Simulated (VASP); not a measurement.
A run of VASP 6.6.1 is set up as follows.

The input INCAR:

```
SYSTEM = Bi2WO6
PREC     = Accurate       ! precision mode
ENCUT    = 520            ! plane-wave cutoff, eV
EDIFF    = 1E-6           ! SCF threshold, eV
ISMEAR   = -1             ! smearing method
SIGMA    = 0.01           ! smearing width, eV
LREAL    = Auto         
LASPH    = .TRUE.         ! aspherical terms in the spheres
NELM     = 100            ! most SCF steps
ALGO     = Normal         ! electronic algorithm
ISIF     = 2              ! what is computed and relaxed
LWAVE    = .FALSE.        ! write WAVECAR
LCHARG   = .TRUE.         ! write CHGCAR
GGA      = PS             ! functional
LELF     = .TRUE.         ! ELF
LVHAR    = .TRUE.       
NBANDS   = 95             ! bands
```

KPOINTS

```
Automatic mesh
0
G
  5 5 5
  0 0 0
```

Contents of POSCAR:

```
Bi2WO6
1.0
    5.4732219764      0.0000000000      0.0000000000
    0.0000000000      8.2587307218      2.7411343788
    0.0000000000     -8.2587307218      2.7411343788
Bi W O
4 2 12
Direct
    0.9766237757      0.6340051560      0.2879713458
    0.0233762243      0.2879713458      0.6340051560
    0.5233762243      0.1340051560      0.7879713458
    0.4766237757      0.7879713458      0.1340051560
    0.5000000000      0.4933385601      0.4933385601
    0.0000000000      0.9933385601      0.9933385601
    0.5806288369      0.6728637943      0.4579868743
    0.4193711631      0.4579868743      0.6728637943
    0.9193711631      0.1728637943      0.9579868743
    0.0806288369      0.9579868743      0.1728637943
    0.7555961233      0.7607870574      0.8035192073
    0.2444038767      0.8035192073      0.7607870574
    0.2388169176      0.4889991467      0.9905288482
    0.7611830824      0.9905288482      0.4889991467
    0.2611830824      0.9889991467      0.4905288482
    0.7388169176      0.4905288482      0.9889991467
    0.2555961233      0.3035192073      0.2607870574
    0.7444038767      0.2607870574      0.3035192073
```

Potentials or basis: VASP PAW PBE potentials, release 64 (Bi_d, W_sv, O).

Launch:

```console
$ cat potpaw_PBE.64/Bi_d/POTCAR potpaw_PBE.64/W_sv/POTCAR potpaw_PBE.64/O/POTCAR > POTCAR
$ mpirun -np 1 vasp_std > vasp.out
```

Q: What does it give for the pressure?

A: 1.0 GPa.

Q: Estimate the largest force.

A: 0.344 eV/Å.

Q: Estimate the band gap on the k mesh.

A: 1.96 eV, direct.

Forces on the atoms (eV/Å):
```
Bi   0.019 -0.040  0.015
Bi  -0.019  0.040  0.015
Bi  -0.019 -0.040  0.015
Bi   0.019  0.040  0.015
W    0.000  0.000  0.344
W    0.000  0.000  0.344
O    0.064  0.239  0.034
O   -0.064 -0.239  0.034
O   -0.064  0.239  0.034
O    0.064 -0.239  0.034
O   -0.237 -0.067 -0.210
O    0.237  0.067 -0.210
O    0.003 -0.018 -0.010
O   -0.003  0.018 -0.010
O   -0.003 -0.018 -0.010
O    0.003  0.018 -0.010
O   -0.237  0.067 -0.210
O    0.237 -0.067 -0.210
```

Caveat: the PAW data sets were made with another functional, which shifts forces and pressure a little; spin-orbit coupling is left out, which moves the levels of the heavy elements. A k mesh can miss the band edges.

Time and hardware: the PBEsol single point behind this (18 atoms in its input) took 42 min of wall time on one MPI rank of Intel Xeon Platinum 8259CL (Skylake/Cascade Lake). The host was shared with other jobs.
